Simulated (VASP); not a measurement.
# LaC2 (I4/mmm) in VASP: further runs

LaC2 is run at these levels: PBEsol; tasks: single point, relaxation of cell and atoms.

All numbers are computed with VASP 6.6.1; they aren't measurements. Logs are shortened: lines on timing, memory, paths and dates and some standing lists are left out, and cuts for length are marked.

## 1. The cell of the first run

Symmetry: I4/mmm, No. 139, tetragonal system. Conventional cell: a = 3.934 Å, b = 3.934 Å, c = 6.572 Å, α = 90.00°, β = 90.00°, γ = 90.00°. Within 3.5 Å of La (site symmetry 4/mmm) lie 10 C at 2.65 to 2.85 Å. Within 1.7 Å of C (site symmetry 4mm) lie 1 C at 1.27 Å.

## 2. Single point, PBEsol

INCAR reads:

```
PREC     = Accurate       # precision mode
ENCUT    = 600            # plane-wave cutoff, eV
EDIFF    = 1E-6           # SCF threshold, eV
ISMEAR   = 0              # smearing method
SIGMA    = 0.1            # smearing width, eV
LREAL    = False          # projectors in reciprocal space
LASPH    = True           # aspherical terms in the spheres
NELM     = 200            # most SCF steps
ALGO     = Normal         # electronic algorithm
ISIF     = 2              # what is computed and relaxed
LWAVE    = False          # write WAVECAR
LCHARG   = False          # write CHGCAR
GGA      = PS             # functional
NBANDS   = 16             # bands
GGA_COMPAT= False        
LMAXMIX  = 6              # l up to which the mixer works
```

KPOINTS reads:

```
regular mesh
0
Gamma
  6 6 6
```

POSCAR reads:

```
LaC2
1.0
   -1.9670000000      1.9670000000      3.2860000000
    1.9670000000     -1.9670000000      3.2860000000
    1.9670000000      1.9670000000     -3.2860000000
La C
1 2
Direct
    0.0000000000      0.0000000000      0.0000000000
    0.4030000000      0.4030000000      0.0000000000
    0.5970000000      0.5970000000      0.0000000000
```

Potentials or basis: VASP PAW PBE potentials, release 64 (La, C).

The run is started by

```console
cat potpaw_PBE.64/La/POTCAR potpaw_PBE.64/C/POTCAR > POTCAR
mpirun -np 1 vasp_std > vasp.out
```

OUTCAR:

```text
PREC = Accurate
   ENCUT = 600
   EDIFF = 1E-6
   ISMEAR = 0
   LREAL = False
   LASPH = True
   NELM = 200
   ISIF = 2
   GGA = PS

 ion  position               nearest neighbor table
   1  0.000  0.000  0.000-   2 2.65   3 2.65   3 2.85   2 2.85   3 2.85   3 2.85   3 2.85   2 2.85
                             2 2.85   2 2.85
   2  0.403  0.403  0.000-   3 1.27   1 2.65   1 2.85   1 2.85   1 2.85   1 2.85
   3  0.597  0.597  0.000-   2 1.27   1 2.65   1 2.85   1 2.85   1 2.85   1 2.85

  LATTYP: Found a body centered tetragonal cell.
 ALAT       =     3.9340000000
 C/A-ratio  =     1.6705643111

  Lattice vectors:

 A1 = (  -1.9670000000,   1.9670000000,   3.2860000000)
 A2 = (   1.9670000000,  -1.9670000000,   3.2860000000)
 A3 = (   1.9670000000,   1.9670000000,  -3.2860000000)

Analysis of symmetry for initial positions (statically):
=====================================================================
 Subroutine PRICEL returns:
 Original cell was already a primitive cell.

 Routine SETGRP: Setting up the symmetry group for a
 body centered tetragonal supercell.

 Subroutine GETGRP returns: Found 16 space group operations
 (whereof 16 operations were pure point group operations)
 out of a pool of 16 trial point group operations.

The static configuration has the point symmetry D_4h.

Analysis of symmetry for dynamics (positions and initial velocities):
=====================================================================
 Subroutine PRICEL returns:
 Original cell was already a primitive cell.

 Routine SETGRP: Setting up the symmetry group for a
 body centered tetragonal supercell.

 Subroutine GETGRP returns: Found 16 space group operations
 (whereof 16 operations were pure point group operations)
 out of a pool of 16 trial point group operations.

The dynamic configuration has the point symmetry D_4h.

 Subroutine INISYM returns: Found 16 space group operations
 (whereof 16 operations are pure point group operations),
 and found     1 'primitive' translations

----------------------------------------------------------------------------------------

                                     Primitive cell

  volume of cell :      50.8553

  direct lattice vectors                    reciprocal lattice vectors
    -1.967000000  1.967000000  3.286000000     0.000000000  0.254194204  0.152160682
     1.967000000 -1.967000000  3.286000000     0.254194204  0.000000000  0.152160682
     1.967000000  1.967000000 -3.286000000     0.254194204  0.254194204  0.000000000

  length of vectors
     4.305342495  4.305342495  4.305342495     0.296255914  0.296255914  0.359484891

  position of ions in fractional coordinates (direct lattice)
     0.000000000  0.000000000  0.000000000
     0.403000000  0.403000000  0.000000000
     0.597000000  0.597000000  0.000000000

  ion indices of the primitive-cell ions
   primitive index   ion index
                 1           1
                 2           2
                 3           3

----------------------------------------------------------------------------------------

 KPOINTS: regular mesh

Automatic generation of k-mesh.
 Grid dimensions read from file:
 generate k-points for:    6    6    6

 Generating k-lattice:

  Cartesian coordinates                     Fractional coordinates (reciprocal lattice)
     0.000000000  0.042365701  0.025360114     0.166666667 -0.000000000  0.000000000
     0.042365701  0.000000000  0.025360114    -0.000000000  0.166666667  0.000000000
     0.042365701  0.042365701  0.000000000     0.000000000  0.000000000  0.166666667

  Length of vectors
     0.049375986  0.049375986  0.059914149

  Shift w.r.t. Gamma in fractional coordinates (k-lattice)
     0.000000000  0.000000000  0.000000000

 Subroutine IBZKPT returns following result:
 ===========================================

 Found     30 irreducible k-points:

 Following reciprocal coordinates:
            Coordinates               Weight
  0.000000  0.000000  0.000000      1.000000
  0.166667  0.000000  0.000000      8.000000
  0.333333  0.000000  0.000000      8.000000
  0.500000 -0.000000  0.000000      4.000000
  0.166667  0.166667  0.000000      8.000000
  0.333333  0.166667  0.000000     16.000000
[... 16 lines left out ...]
 -0.333333 -0.333333  0.166667      8.000000
 -0.166667 -0.333333  0.166667      8.000000
 [... further k-points ...]
   k-points           NKPTS =     30   k-points in BZ     NKDIM =     30   number of bands    NBANDS=     16
   number of dos      NEDOS =    301   number of ions     NIONS =      3
   total plane-waves  NPLWV =  46656
   dimension x,y,z NGX =    36 NGY =   36 NGZ =   36
   dimension x,y,z NGXF=    72 NGYF=   72 NGZF=   72
   ions per type =               1   2
   NGX,Y,Z   is equivalent  to a cutoff of  13.90, 13.90, 13.90 a.u.
   NGXF,Y,Z  is equivalent  to a cutoff of  27.80, 27.80, 27.80 a.u.
 SYSTEM =  unknown system
   PREC   = accura    normal or accurate (medium, high low for compatibility)
   ISTART =      0    job   : 0-new  1-cont  2-samecut
   ICHARG =      2    charge: 1-file 2-atom 10-const
   ISPIN  =      1    spin polarized calculation?
   LNONCOLLINEAR =      F non collinear calculations
   LSORBIT =      F    spin-orbit coupling
   LASPH  =      T    aspherical Exc in radial PAW
   ENCUT  =  600.0 eV  44.10 Ry    6.64 a.u.   8.60  8.60  8.60*2*pi/ulx,y,z
   NELM   =    200;   NELMIN=  2; NELMDL= -5     # of ELM steps
   EDIFF  = 0.1E-05   stopping-criterion for ELM
   LREAL  =      F    real-space projection
   EDIFFG = 0.1E-04   stopping-criterion for IOM
   NSW    =      0    number of steps for IOM
   IBRION =     -1    ionic relax: 0-MD 1-quasi-New 2-CG
   NFREE  =      0    steps in history (QN), initial steepest desc. (CG)
   ISIF   =      2    stress and relaxation
   ISYM   =      2    0-nonsym 1-usesym 2-fastsym
   POTIM  = 0.5000    time-step for ionic-motion
   TEBEG  =    0.0;   TEEND  =   0.0 temperature during run
   PSTRESS=    0.0 pullay stress
   NELECT =      19.0000    total number of electrons
   NUPDOWN=      -1.0000    fix difference up-down
   EMIN   =  10.00;   EMAX   =-10.00  energy-range for DOS
   EFERMI =   0.00;   METHOD = LEGACY
   ISMEAR =     0;   SIGMA  =   0.10  broadening in eV -4-tet -1-fermi 0-gaus
   EFERMI_NEDOS =   21; number of points for ismear=-14 and -15
   IALGO  =     38    algorithm
   IMIX   =      4    mixing-type and parameters
     AMIX     =   0.40;   BMIX     =  1.00
     AMIX_MAG =   1.60;   BMIX_MAG =  1.00
  volume/ion in A,a.u.               =      16.95       114.40
  Fermi-wavevector in a.u.,A,eV,Ry     =   1.179091  2.228159 18.915571  1.390255
  Thomas-Fermi vector in A             =   2.315408
   LORBIT       =      0    0 simple, 1 ext, 2 COOP (PROOUT), +10 PAW based schemes
   GGA     = PS    functional components
   LHFCALC =     F    Hartree Fock is set to
   AEXX    =    0.0000 exact exchange contribution
   IVDW    =     0    specifies the selected vdW correction
   LEPSILON=     F    determine dielectric tensor
   LRPA    =     F    only Hartree local field effects (RPA)
 non-spin polarized calculation
 Gauss-broadening in eV      SIGMA  =   0.10
  energy-cutoff  :      600.00
  volume of cell :       50.86
 maximum number of plane-waves:      1713
 NGX is ok and might be reduce to    36
   NGX = 17   NGY = 17   NGZ = 17

 number of electron      19.0000000 magnetization

 Free energy of the ion-electron system (eV)
  ---------------------------------------------------
  ext. energy  EPLUGINS =         0.00000000
  ---------------------------------------------------
  free energy    TOTEN  =       -24.97785940 eV

  energy without entropy =      -24.96772413  energy(sigma->0) =      -24.97279177

 E-fermi :   7.2735     XC(G=0): -10.3954

 val. band max:        7.2655236536   @ k =   0.1667   0.0000   0.0000
 cond. band min:       7.2775169772   @ k =  -0.1667   0.1667   0.1667
 fundamental gap:      0.0119933235
 Fermi energy:         7.2734782744

 k-point     1 :       0.0000    0.0000    0.0000
  band No.  band energies     occupation
      1     -25.2336      2.00000
      2      -8.7679      2.00000
      3      -8.7679      2.00000
      4      -8.6331      2.00000
      5      -7.6306      2.00000
      6       2.3551      2.00000
[... 8 lines left out ...]
     15       9.8434      0.00000
     16       9.9116      0.00000

 k-point     2 :       0.1667    0.0000    0.0000
  band No.  band energies     occupation
      1     -25.2142      2.00000
      2      -9.3092      2.00000
      3      -8.7576      2.00000
      4      -8.6869      2.00000
      5      -7.0895      2.00000
      6       1.5461      2.00000
[... 8 lines left out ...]
     15       9.8618      0.00000
     16       9.8827      0.00000

 k-point     3 :       0.3333    0.0000    0.0000
  band No.  band energies     occupation
      1     -25.1750      2.00000
      2      -9.9610      2.00000
      3      -8.7694      2.00000
      4      -8.7363      2.00000
      5      -6.4575      2.00000
      6       0.9118      2.00000
[... 8 lines left out ...]
     15       9.9017      0.00000
     16       9.9053      0.00000

 k-point     4 :       0.5000   -0.0000    0.0000
  band No.  band energies     occupation
      1     -25.1552      2.00000
      2     -10.2119      2.00000
      3      -8.8094      2.00000
      4      -8.7253      2.00000
      5      -6.2140      2.00000
      6       0.6613      2.00000
[... 8 lines left out ...]
     15       9.9034      0.00000
     16       9.9422      0.00000

 k-point     5 :       0.1667    0.1667    0.0000
  band No.  band energies     occupation
      1     -25.1911      2.00000
      2      -9.5112      2.00000
      3      -8.9370      2.00000
      4      -8.7364      2.00000
      5      -6.8258      2.00000
      6       1.0428      2.00000
[... 8 lines left out ...]
     15       9.8503      0.00000
     16       9.9234      0.00000

 k-point     6 :       0.3333    0.1667    0.0000
  band No.  band energies     occupation
      1     -25.1562      2.00000
      2      -9.8962      2.00000
      3      -8.9701      2.00000
      4      -8.8048      2.00000
      5      -6.5652      2.00000
      6       0.8429      2.00000
[... 8 lines left out ...]
     15       9.8541      0.00000
     16       9.9010      0.00000
[... 267 lines left out ...]
 k-point    21 :      -0.3333    0.5000    0.1667
  band No.  band energies     occupation
      1     -25.1444      2.00000
      2      -9.8275      2.00000
      3      -9.0570      2.00000
      4      -8.9818      2.00000
      5      -6.6235      2.00000
      6       1.4795      2.00000
[... 8 lines left out ...]
     15       9.7845      0.00000
     16       9.8429      0.00000

 k-point    22 :      -0.1667    0.5000    0.1667
  band No.  band energies     occupation
      1     -25.1593      2.00000
      2      -9.9900      2.00000
      3      -8.9457      2.00000
      4      -8.7777      2.00000
      5      -6.4669      2.00000
      6       0.9821      2.00000
[... 8 lines left out ...]
     15       9.7890      0.00000
     16       9.8634      0.00000

 k-point    23 :      -0.3333   -0.3333    0.1667
  band No.  band energies     occupation
      1     -25.1676      2.00000
      2      -9.5640      2.00000
      3      -9.0307      2.00000
      4      -8.9627      2.00000
      5      -6.8294      2.00000
      6       1.1285      2.00000
[... 8 lines left out ...]
     15       9.7713      0.00000
     16       9.8296      0.00000

 k-point    24 :      -0.1667   -0.3333    0.1667
  band No.  band energies     occupation
      1     -25.1908      2.00000
      2      -9.4750      2.00000
      3      -8.8678      2.00000
      4      -8.8188      2.00000
      5      -6.9931      2.00000
      6       0.9394      2.00000
[... 8 lines left out ...]
     15       9.7832      0.00000
     16       9.9062      0.00000

 [... further k-points ...]

------------------------ aborting loop because EDIFF is reached ----------------------------------------

  FORCE on cell =-STRESS in cart. coord.  units (eV):
  Direction    XX          YY          ZZ          XY          YZ          ZX
  --------------------------------------------------------------------------------------
  -------------------------------------------------------------------------------------
  Total       -0.8143315     -0.8143315      0.6589737      0.0000000      0.0000000      0.0000000
  in kB      -25.6552072    -25.6552072     20.7607196      0.0000000      0.0000000      0.0000000
  external PRESSURE =     -10.1832316 kB  Pullay stress =       0.0000000 kB

 VOLUME and BASIS-vectors are now :
 -----------------------------------------------------------------------------
  energy-cutoff  :      600.00
  volume of cell :       50.86
      direct lattice vectors                 reciprocal lattice vectors
    -1.967000000  1.967000000  3.286000000     0.000000000  0.254194204  0.152160682
     1.967000000 -1.967000000  3.286000000     0.254194204  0.000000000  0.152160682
     1.967000000  1.967000000 -3.286000000     0.254194204  0.254194204  0.000000000

 POSITION                                       TOTAL-FORCE (eV/Angst)
 -----------------------------------------------------------------------------------
      0.00000      0.00000      0.00000        -0.000000     -0.000000     -0.000000
      0.00000      0.00000      2.64852         0.000000      0.000000     -1.390720
      0.00000      0.00000      3.92348        -0.000000     -0.000000      1.390720
 -----------------------------------------------------------------------------------
    total drift:                                0.000000     -0.000000      0.000000

  FREE ENERGIE OF THE ION-ELECTRON SYSTEM (eV)
  ---------------------------------------------------
  free  energy   TOTEN  =       -24.9778594031 eV

  energy  without entropy=      -24.9677241294  energy(sigma->0) =      -24.97279177
```

It took 70 s on 1 thread of Intel Xeon 8481C, shared host; peak memory 0.23 GiB.

What came out:

```
Free energy            : -24.9779 eV
Pressure               : -1.0 GPa
Largest force          : 1.391 eV/Å
Band gap on the k mesh : zero (an odd number of electrons rules out a gap without spin polarisation)
```

Forces on the atoms (eV/Å):
```
La   0.000  0.000  0.000
C    0.000  0.000 -1.391
C    0.000  0.000  1.391
```

Stress tensor (GPa, compression positive):
```
-2.57  0.00  0.00
 0.00 -2.57  0.00
 0.00  0.00  2.08
```

Caveat: the PAW data sets were made with another functional, which shifts forces and pressure a little; spin-orbit coupling is left out, which moves the levels of the heavy elements; an odd number of electrons without spin polarisation forces a metal; a magnetic or distorted state may lie lower.

## 3. Relaxation of cell and atoms, PBEsol

INCAR reads:

```
SYSTEM = LaC2
PREC = Accurate ; ENCUT = 600
EDIFF = 1E-7 ; ISMEAR = 0
SIGMA = 0.1 ; LREAL = .FALSE.
LASPH = .TRUE. ; NELM = 200
ALGO = Normal ; ISIF = 3
LWAVE = .FALSE. ; LCHARG = .FALSE.
GGA = PS ; IBRION = 2
NSW = 100 ; EDIFFG = -0.05
GGA_COMPAT = .FALSE. ; NELMIN = 4
LMAXMIX = 6
```

KPOINTS reads:

```
Automatic mesh
0
G
  8 8 8
  0 0 0
```

POSCAR is that of step 2.

Potentials or basis: VASP PAW PBE potentials, release 64 (La, C).

The run is started by

```console
cat potpaw_PBE.64/La/POTCAR potpaw_PBE.64/C/POTCAR > POTCAR
mpirun -np 1 vasp_std > vasp.out
```

Run time: 6.9 min. Hardware: 1 thread of AMD EPYC (Zen 3), shared host; peak memory 0.23 GiB.

Results (log left out):

```yaml
Free_energy: -25.0356 eV
Relaxed_volume: 16.47 Å³/atom
Relaxed_cell: a = 4.266 Å, b = 4.266 Å, c = 4.266 Å, α = 125.69°, β = 125.69°, γ = 80.40°
Space_group_after_relaxing_to_0.1_Å: I4/mmm (No. 139)
Energy_gained_by_relaxing: 9.5 meV/atom
Ionic_steps: 6
Pressure_after_relaxing: -0.1 GPa
Largest_force_after_relaxing: 0.035 eV/Å
Band_gap_on_the_k_mesh: zero (an odd number of electrons rules out a gap without spin polarisation)
```

Forces on the atoms (eV/Å):
```
La   0.000  0.000  0.000
C    0.000  0.000  0.035
C    0.000  0.000 -0.035
```

Stress tensor (GPa, compression positive):
```
-0.25  0.00  0.00
 0.00 -0.25  0.00
 0.00  0.00  0.29
```

Step by step:
```csv
step,energy change (eV),largest force (eV/Å),pressure (GPa),volume (Å³)
1,0.0000,1.4209,-1.12,50.86
2,0.3546,5.0834,-8.20,49.98
3,-0.0170,0.1468,-2.83,50.72
4,-0.0171,0.0670,-2.74,50.72
5,-0.0261,0.0284,1.22,48.85
6,-0.0284,0.0353,-0.07,49.42
```

Final structure:
```cif
data_structure
_symmetry_space_group_name_H-M 'P 1'
_symmetry_Int_Tables_number 1
_cell_length_a 4.2663
_cell_length_b 4.2663
_cell_length_c 4.2663
_cell_angle_alpha 125.688
_cell_angle_beta 125.688
_cell_angle_gamma 80.402
_cell_volume 49.42
loop_
_atom_site_label
_atom_site_type_symbol
_atom_site_fract_x
_atom_site_fract_y
_atom_site_fract_z
_atom_site_occupancy
La1 La 0.00000 0.00000 0.00000 1
C1 C 0.40054 0.40054 0.00000 1
C2 C 0.59946 0.59946 0.00000 1
```

Levels at points of the mesh, in eV from the Fermi level:
| k point | band 8 | band 9 | band 10 | band 11 | band 12 | band 13 |
| --- | --- | --- | --- | --- | --- | --- |
| (0.00, 0.00, 0.00) | -3.11 | -3.11 | -0.11 | -0.11 | 0.58 | 2.15 |
| (0.50, 0.00, 0.00) | -4.56 | -2.13 | 1.15 | 1.66 | 2.32 | 2.78 |
| (0.50, 0.50, 0.00) | -3.42 | -2.95 | -2.33 | 2.43 | 2.52 | 2.58 |
| (0.50, 0.50, 0.50) | -3.28 | -2.60 | -0.72 | 2.60 | 2.64 | 2.67 |

Caveat: the PAW data sets were made with another functional, which shifts forces and pressure a little; spin-orbit coupling is left out, which moves the levels of the heavy elements; an odd number of electrons without spin polarisation forces a metal; a magnetic or distorted state may lie lower; the relaxation stopped at a loose force limit of 0.05 eV/Å, so its end isn't a converged minimum.

The gap in the log of VASP goes by the Fermi energy; the results here count the filled bands.